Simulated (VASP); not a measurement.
## WS2 (Tungstenite): phonons from a supercell

How does the lattice of WS2 (Tungstenite) vibrate? The start is a cell from a database of measured crystal structures.

Method: PBEsol, no spin polarisation; plane waves and PAW (W, S), in VASP 6.6.1.

Most raw output is cut from this account.

The database entry behind the starting cell differs from later determinations by our own check (an axis about 1.4 % long against later determinations), so it need not match the best structure at ambient conditions.

## Step 1: Starting point

It takes space group P6_3/mmc (No. 194, hexagonal). Conventional cell: a = 3.180 Å, b = 3.180 Å, c = 12.500 Å, α = 90.00°, β = 90.00°, γ = 120.00°. W has 6 S at 2.41 Å nearest. Nearest to S lie 3 W at 2.41 Å. Farther neighbours and most contacts between anions are not listed.

## Step 2: Relax the host

Cell and atoms are relaxed first, so that later runs start from this functional's own cell.

Contents of INCAR:

```
SYSTEM = WS2
PREC = Accurate
ENCUT = 350
EDIFF = 1E-06
NELM = 120
ISMEAR = 0
SIGMA = 0.05
LREAL = .FALSE.
ALGO = Normal
GGA = PS
NBANDS = 24
LASPH = .TRUE.
LORBIT = 11
LWAVE = .FALSE.
LCHARG = .FALSE.
KPAR = 4
IBRION = 2
NSW = 40
ISIF = 3
EDIFFG = -0.02
POTIM = 0.4
```

Contents of POSCAR:

```
WS2
1.0
    3.1800000000      0.0000000000      0.0000000000
   -1.5900000000      2.7539607840      0.0000000000
    0.0000000000      0.0000000000     12.5000000000
W S
2 4
Direct
    0.6666666667      0.3333333333      0.7500000000
    0.3333333333      0.6666666667      0.2500000000
    0.6666666667      0.3333333333      0.3750000000
    0.3333333333      0.6666666667      0.8750000000
    0.6666666667      0.3333333333      0.1250000000
    0.3333333333      0.6666666667      0.6250000000
```

Contents of KPOINTS:

```
Automatic mesh
0
Gamma
7 7 2
0 0 0
```

Potentials, in the order of the species: W and S (PBE family, release 64).

The run is started by

```console
$ mpirun -np 4 vasp_std
```

Wall time 37 s (4 MPI ranks of AMD EPYC 7R43, shared host); peak memory 0.62 GiB; 2.1 min of CPU time.

This run has no spin polarisation, although W can carry a moment. The gap is read on the k-mesh alone, so it is an upper bound where the band edges lie off the mesh. The PAW data sets were made with PBE, which is usual practice but a small mismatch for other functionals. The data set W keeps the semicore shell frozen, which is cheaper and a little less accurate. The run keeps the 24 symmetry operations of its start, so it cannot find a distortion of lower symmetry.

Relaxation path:

| step | energy less that of the first step (eV) | largest force (eV/Å) | pressure (GPa) | volume (Å³) |
| --- | --- | --- | --- | --- |
| 1 | 0.0000 | 0.1827 | -3.27 | 109.47 |
| 2 | 0.0155 | 0.6511 | 5.11 | 104.82 |
| 3 | -0.0261 | 0.1736 | 0.23 | 107.37 |
| 4 | -0.0327 | 0.0244 | 0.00 | 107.10 |
| 5 | -0.0327 | 0.0096 | 0.02 | 107.12 |

| conventional cell, symmetrised | before | after | change |
| --- | --- | --- | --- |
| a (Å) | 3.180 | 3.141 | -1.2 % |
| b (Å) | 3.180 | 3.141 | -1.2 % |
| c (Å) | 12.500 | 12.533 | +0.3 % |
| volume (Å³/atom) | 18.24 | 17.85 | -2.2 % |

The relaxed structure:

```xyz
6
Lattice="3.1415 0.0000 0.0000 -1.5707 2.7206 0.0000 0.0000 0.0000 12.5330" Properties=species:S:1:pos:R:3 pbc="T T T"
W     1.5707    0.9069    9.3997
W     0.0000    1.8137    3.1332
S     1.5707    0.9069    4.7015
S     0.0000    1.8137   10.9680
S     1.5707    0.9069    1.5650
S     0.0000    1.8137    7.8315
```

This step gave:

| Property | Result |
| --- | --- |
| electronic cycles | 43 |
| electrons | 36 |
| free energy (TOTEN) | -50.6646 eV |
| Fermi energy | 6.360 eV |
| pressure | 0.01810 GPa |
| metallic | no |
| gap on the k-mesh | 1.160 eV |
| least direct gap on the k-mesh | 2.400 eV |

The run ended after 5 ionic steps, 0.033 eV below its first step, once forces and stress met EDIFFG = -0.02.

## Step 3: Tight relaxation

Force constants are second derivatives, so residual forces and stress must first be far smaller than in an ordinary relaxation. Mesh or cutoff differ from the step before, as the input shows, which can move the cell too.

Contents of INCAR:

```
SYSTEM = WS2
PREC = Accurate
ENCUT = 350
EDIFF = 1E-08
NELM = 120
ISMEAR = 0
SIGMA = 0.05
LREAL = .FALSE.
ALGO = Fast
GGA = PS
NBANDS = 24
LASPH = .TRUE.
LORBIT = 11
LWAVE = .FALSE.
LCHARG = .FALSE.
KPAR = 4
IBRION = 1
NSW = 30
ISIF = 3
EDIFFG = -0.002
POTIM = 0.4
```

Contents of POSCAR:

```
WS2
1.0
    3.1414702973      0.0000000000      0.0000000000
   -1.5707351487      2.7205930827      0.0000000000
    0.0000000000      0.0000000000     12.5329757083
W S
2 4
Direct
    0.6666666667      0.3333333333      0.7500000000
    0.3333333333      0.6666666667      0.2500000000
    0.6666666667      0.3333333333      0.3751306932
    0.3333333333      0.6666666667      0.8751306932
    0.6666666667      0.3333333333      0.1248693068
    0.3333333333      0.6666666667      0.6248693068
```

Contents of KPOINTS:

```
Automatic mesh
0
Gamma
10 10 3
0 0 0
```

The run is started by

```console
$ mpirun -np 4 vasp_std
```

It took 99 s on 4 MPI ranks; peak memory 0.69 GiB; 5.8 min of CPU time.

Relaxation path:

| step | energy less that of the first step (eV) | largest force (eV/Å) | pressure (GPa) | volume (Å³) |
| --- | --- | --- | --- | --- |
| 1 | 0.0000 | 0.0081 | 0.00 | 107.12 |
| 2 | 0.0000 | 0.0070 | 0.03 | 107.12 |
| 3 | 0.0000 | 0.0099 | 0.00 | 107.15 |
| 4 | -0.0001 | 0.0028 | 0.05 | 107.18 |
| 5 | 0.0000 | 0.0001 | 0.08 | 107.11 |
| 6 | -0.0001 | 0.0007 | 0.04 | 107.29 |
| 7 | -0.0002 | 0.0004 | 0.01 | 107.44 |
| 8 | -0.0002 | 0.0013 | 0.01 | 107.55 |

| conventional cell, symmetrised | before | after | change |
| --- | --- | --- | --- |
| a (Å) | 3.141 | 3.141 | -0.0 % |
| b (Å) | 3.141 | 3.141 | -0.0 % |
| c (Å) | 12.533 | 12.587 | +0.4 % |
| volume (Å³/atom) | 17.85 | 17.93 | +0.4 % |

The relaxed structure:

```xyz
6
Lattice="3.1411 0.0000 0.0000 -1.5706 2.7203 0.0000 0.0000 0.0000 12.5869" Properties=species:S:1:pos:R:3 pbc="T T T"
W     1.5706    0.9068    9.4402
W     0.0000    1.8135    3.1467
S     1.5706    0.9068    4.7149
S     0.0000    1.8135   11.0083
S     1.5706    0.9068    1.5786
S     0.0000    1.8135    7.8721
```

Numbers from this step:

| Item | Value |
| --- | --- |
| electronic cycles | 88 |
| free energy (TOTEN) | -50.6608 eV |
| Fermi energy | 6.266 eV |
| pressure | 0.01076 GPa |
| gap on the k-mesh | 1.154 eV |
| least direct gap on the k-mesh | 2.204 eV |

The run ended after 8 ionic steps, 0.000 eV below its first step, once forces and stress met EDIFFG = -0.002.

## Step 4: Born charges and dielectric tensor

In a polar insulator long-range dipole fields split longitudinal from transverse optical modes; these two tensors supply that term.

Contents of INCAR:

```
SYSTEM = WS2
PREC = Accurate
ENCUT = 350
EDIFF = 1E-08
NELM = 120
ISMEAR = 0
SIGMA = 0.05
LREAL = .FALSE.
ALGO = Normal
GGA = PS
NBANDS = 24
LASPH = .TRUE.
LWAVE = .FALSE.
LCHARG = .FALSE.
KPAR = 4
LEPSILON = .TRUE.
```

Contents of POSCAR:

```
WS2
1.0
    3.1411446459      0.0000000000      0.0000000000
   -1.5705723230      2.7203110603      0.0000000000
    0.0000000000      0.0000000000     12.5869452265
W S
2 4
Direct
    0.6666666667      0.3333333333      0.7500000000
    0.3333333333      0.6666666667      0.2500000000
    0.6666666667      0.3333333333      0.3745836257
    0.3333333333      0.6666666667      0.8745836257
    0.6666666667      0.3333333333      0.1254163743
    0.3333333333      0.6666666667      0.6254163743
```

Contents of KPOINTS:

```
Automatic mesh
0
Gamma
10 10 2
0 0 0
```

The run is started by

```console
$ mpirun -np 4 vasp_std
```

Wall time 3.8 min (4 MPI ranks); peak memory 1.3 GiB.

Energies printed during the response cycles are not total energies of the cell. The dielectric response converges more slowly with the mesh than energies do, so tensor and charges may still move on a finer one.

Numbers from this step:

| Quantity | Value |
| --- | --- |
| pressure | 0.02083 GPa |

Electronic dielectric tensor with local fields:

```
13.37  0.00  0.00
 0.00 13.37  0.00
 0.00  0.00  5.78
```

Born effective charge (e), principal values of the symmetric part by kind of site:

| atom | atoms with these values | low | middle | high | mean |
| --- | --- | --- | --- | --- | --- |
| W1 | 2 | -0.6728 | -0.6728 | -0.4320 | -0.5925 |
| S3 | 4 | 0.2160 | 0.3364 | 0.3364 | 0.2963 |

In full for W1:

```
-0.6728  0.0000  0.0000
 0.0000 -0.6728  0.0000
 0.0000  0.0000 -0.4320
```

## Step 5: Force constants in the supercell

System of this step: WS2 (Tungstenite). The cell holds 54 atoms: 18 W and 36 S. Its edges and angles: a = 9.423 Å, b = 9.423 Å, c = 12.587 Å, α = 90.0°, β = 90.0°, γ = 120.0°. It derives from WS2 (Tungstenite).

Each independent atom is moved by 0.015 Å both ways; the forces give the force constants out to half the supercell.

Contents of INCAR:

```
SYSTEM = WS2
PREC = Accurate
ENCUT = 350
EDIFF = 1E-07
NELM = 120
ISMEAR = 0
SIGMA = 0.05
LREAL = Auto
ALGO = Fast
GGA = PS
NBANDS = 200
LASPH = .TRUE.
LWAVE = .FALSE.
LCHARG = .FALSE.
KPAR = 4
IBRION = 6
NSW = 1
NFREE = 2
POTIM = 0.015
ISIF = 0
ADDGRID = .TRUE.
```

Contents of POSCAR:

```
WS2
1.0
    9.4234339377      0.0000000000      0.0000000000
   -4.7117169690      8.1609331809      0.0000000000
    0.0000000000      0.0000000000     12.5869452265
W S
18 36
Direct
    0.2222222222      0.1111111111      0.7500000000
    0.2222222222      0.4444444444      0.7500000000
    0.2222222222      0.7777777778      0.7500000000
    0.5555555556      0.1111111111      0.7500000000
    0.5555555556      0.4444444444      0.7500000000
    0.5555555556      0.7777777778      0.7500000000
    0.8888888889      0.1111111111      0.7500000000
    0.8888888889      0.4444444444      0.7500000000
    0.8888888889      0.7777777778      0.7500000000
    0.1111111111      0.2222222222      0.2500000000
    0.1111111111      0.5555555556      0.2500000000
    0.1111111111      0.8888888889      0.2500000000
    0.4444444444      0.2222222222      0.2500000000
    0.4444444444      0.5555555556      0.2500000000
    0.4444444444      0.8888888889      0.2500000000
    0.7777777778      0.2222222222      0.2500000000
    0.7777777778      0.5555555556      0.2500000000
    0.7777777778      0.8888888889      0.2500000000
    0.2222222222      0.1111111111      0.3745836257
    0.2222222222      0.4444444444      0.3745836257
    0.2222222222      0.7777777778      0.3745836257
    0.5555555556      0.1111111111      0.3745836257
    0.5555555556      0.4444444444      0.3745836257
    0.5555555556      0.7777777778      0.3745836257
    0.8888888889      0.1111111111      0.3745836257
    0.8888888889      0.4444444444      0.3745836257
    0.8888888889      0.7777777778      0.3745836257
    0.1111111111      0.2222222222      0.8745836257
    0.1111111111      0.5555555556      0.8745836257
    0.1111111111      0.8888888889      0.8745836257
    0.4444444444      0.2222222222      0.8745836257
    0.4444444444      0.5555555556      0.8745836257
    0.4444444444      0.8888888889      0.8745836257
    0.7777777778      0.2222222222      0.8745836257
    0.7777777778      0.5555555556      0.8745836257
    0.7777777778      0.8888888889      0.8745836257
    0.2222222222      0.1111111111      0.1254163743
    0.2222222222      0.4444444444      0.1254163743
    0.2222222222      0.7777777778      0.1254163743
    0.5555555556      0.1111111111      0.1254163743
    0.5555555556      0.4444444444      0.1254163743
    0.5555555556      0.7777777778      0.1254163743
    0.8888888889      0.1111111111      0.1254163743
    0.8888888889      0.4444444444      0.1254163743
    0.8888888889      0.7777777778      0.1254163743
    0.1111111111      0.2222222222      0.6254163743
    0.1111111111      0.5555555556      0.6254163743
    0.1111111111      0.8888888889      0.6254163743
    0.4444444444      0.2222222222      0.6254163743
    0.4444444444      0.5555555556      0.6254163743
    0.4444444444      0.8888888889      0.6254163743
    0.7777777778      0.2222222222      0.6254163743
    0.7777777778      0.5555555556      0.6254163743
    0.7777777778      0.8888888889      0.6254163743
```

Contents of KPOINTS:

```
Automatic mesh
0
Gamma
2 2 2
0 0 0
```

The run is started by

```console
$ mpirun -np 4 vasp_std
```

Run time: 40 min. Hardware: 4 MPI ranks; peak memory 6.6 GiB; 2.6 h of CPU time.

The last energy, forces, stress and levels in OUTCAR belong to the last displaced cell, not to the cell of POSCAR.

Numbers from this step:

| Quantity | Value |
| --- | --- |
| electrons | 324 |
| lowest frequency | -4.69e-6 cm⁻¹ |
| highest frequency | 440.4 cm⁻¹ |
| dynamically stable | yes |
| zero point energy | 52.99 meV/atom |
| heat capacity 300 | 21.02 J/K/mol of atoms |
| entropy 300 | 22.44 J/K/mol of atoms |

With the long-range dipole term. The phonon branches at the labelled points (cm⁻¹):

| point | branch 1 | branch 2 | branch 3 | branch 4 | branch 15 | branch 16 | branch 17 | branch 18 |
| --- | --- | --- | --- | --- | --- | --- | --- | --- |
| Γ | 0 | 0 | 0 | 29 | 421 | 423 | 438 | 440 |
| 0.53 of the way | 88 | 91 | 101 | 104 | 395 | 397 | 414 | 416 |
| M | 136 | 137 | 142 | 146 | 374 | 375 | 407 | 407 |
| 0.53 of the way | 144 | 144 | 145 | 148 | 370 | 371 | 401 | 401 |
| K | 144 | 144 | 151 | 151 | 364 | 366 | 397 | 397 |
| 0.47 of the way | 102 | 105 | 118 | 120 | 385 | 386 | 411 | 413 |
| Γ | 0 | 0 | 0 | 29 | 421 | 423 | 438 | 440 |
| 0.47 of the way | 10 | 10 | 13 | 27 | 422 | 423 | 439 | 440 |
| A | 21 | 21 | 21 | 21 | 422 | 422 | 440 | 440 |
| 0.47 of the way | 77 | 77 | 93 | 93 | 404 | 404 | 417 | 417 |
| L | 136 | 136 | 144 | 144 | 374 | 374 | 407 | 407 |
| 0.53 of the way | 144 | 144 | 147 | 147 | 370 | 370 | 401 | 401 |
| H | 144 | 144 | 151 | 151 | 365 | 365 | 397 | 397 |
| 0.53 of the way | 90 | 90 | 108 | 108 | 395 | 395 | 415 | 415 |
| A | 21 | 21 | 21 | 21 | 422 | 422 | 440 | 440 |
| jump to L | 136 | 136 | 144 | 144 | 374 | 374 | 407 | 407 |
| 0.47 of the way | 136 | 137 | 142 | 145 | 374 | 375 | 407 | 407 |
| M | 136 | 137 | 142 | 146 | 374 | 375 | 407 | 407 |
| jump to K | 144 | 144 | 151 | 151 | 364 | 366 | 397 | 397 |
| 0.47 of the way | 144 | 144 | 151 | 151 | 365 | 366 | 397 | 397 |
| H | 144 | 144 | 151 | 151 | 365 | 365 | 397 | 397 |

The phonon density of states has structure finer than the step of the table below, so its rows give means over 10 cm⁻¹, whole bins alone (the curve runs from -19.5 to 466 cm⁻¹). Peaks (cm⁻¹: height): 143.3: 0.138, 175.3: 0.0902, 352.8: 0.325, 368.8: 0.203, 407.5: 0.116.

Phonon density of states against frequency; means over each step:

| frequency (cm⁻¹) | phonon density of states (states/cm⁻¹/cell) |
| --- | --- |
| -10 | 0 |
| 0 | 3.3e-5 |
| 10 | 7.3e-4 |
| 20 | 0.00273 |
| 30 | 0.00721 |
| 40 | 0.0120 |
| 50 | 0.0133 |
| 60 | 0.0150 |
| 70 | 0.0179 |
| 80 | 0.0202 |
| 90 | 0.0242 |
| 100 | 0.0279 |
| 110 | 0.0346 |
| 120 | 0.0443 |
| 130 | 0.0666 |
| 140 | 0.119 |
| 150 | 0.0565 |
| 160 | 0.0247 |
| 170 | 0.0565 |
| 180 | 0.0543 |
| 190 | 0.00252 |
| 200 | 0 |
| 210 | 0 |
| 220 | 0 |
| 230 | 0 |
| 240 | 0 |
| 250 | 0 |
| 260 | 0 |
| 270 | 0 |
| 280 | 0 |
| 290 | 1.8e-4 |
| 300 | 0.0204 |
| 310 | 0.0443 |
| 320 | 0.0583 |
| 330 | 0.0711 |
| 340 | 0.0724 |
| 350 | 0.257 |
| 360 | 0.193 |
| 370 | 0.175 |
| 380 | 0.0383 |
| 390 | 0.0195 |
| 400 | 0.0700 |
| 410 | 0.102 |
| 420 | 0.0621 |
| 430 | 0.0122 |
| 440 | 0.00425 |
| 450 | 2.5e-5 |

The heat capacity at constant volume by temperature:

| temperature (K) | heat capacity at constant volume (J/K/mol of atoms) |
| --- | --- |
| 0 | 0 |
| 50 | 3.25 |
| 100 | 8.78 |
| 150 | 13.9 |
| 200 | 17.4 |
| 250 | 19.6 |
| 275 | 20.4 |
| 325 | 21.5 |
| 375 | 22.3 |
| 425 | 22.8 |
| 475 | 23.2 |
| 525 | 23.5 |
| 575 | 23.8 |
| 625 | 23.9 |
| 675 | 24.1 |
| 725 | 24.2 |
| 750 | 24.2 |
| 800 | 24.3 |
| 850 | 24.4 |
| 900 | 24.4 |
| 950 | 24.5 |
| 1000 | 24.5 |

The vibrational entropy by temperature:

| temperature (K) | vibrational entropy (J/K/mol of atoms) |
| --- | --- |
| 0 | 0 |
| 25 | 0.317 |
| 75 | 3.40 |
| 100 | 5.49 |
| 150 | 10.1 |
| 175 | 12.4 |
| 200 | 14.6 |
| 250 | 18.7 |
| 275 | 20.6 |
| 300 | 22.4 |
| 350 | 25.8 |
| 375 | 27.3 |
| 425 | 30.1 |
| 450 | 31.4 |
| 475 | 32.7 |
| 525 | 35.0 |
| 550 | 36.1 |
| 575 | 37.2 |
| 625 | 39.2 |
| 650 | 40.1 |
| 700 | 41.9 |
| 725 | 42.7 |
| 750 | 43.5 |
| 800 | 45.1 |
| 825 | 45.9 |
| 850 | 46.6 |
| 900 | 48.0 |
| 925 | 48.7 |
| 975 | 49.9 |
| 1000 | 50.6 |

## Step 6: Outcome

| Property | Result |
| --- | --- |
| highest frequency | 440 cm⁻¹ |
| lowest frequency | -4.7e-6 cm⁻¹ |
| zero point energy | 53.0 meV/atom |
| heat capacity 300 | 21.0 J/K/mol of atoms |
| entropy 300 | 22.4 J/K/mol of atoms |

In words: The spectrum reaches 440 cm⁻¹, and its lowest point lies at 0 cm⁻¹. No mode is imaginary, so the structure is a local minimum as far as this supercell can tell. Frequencies between the wave vectors that fit the supercell are interpolated.

[Lines on the potential files, build, host, timing and source positions are cut from VASP's logs without a mark.]

[Logs are printed without paths, hosts, clocks, repeated set-up lines and the standing remarks that a program may print on its own settings, such as how far it seeks lower states.]

[Hosts, paths, dates, database ids (printed as entryN), source tags and the programs' standing remarks are cut or masked in the printed files.]

[Runs that stopped without an error message from VASP are left out.]
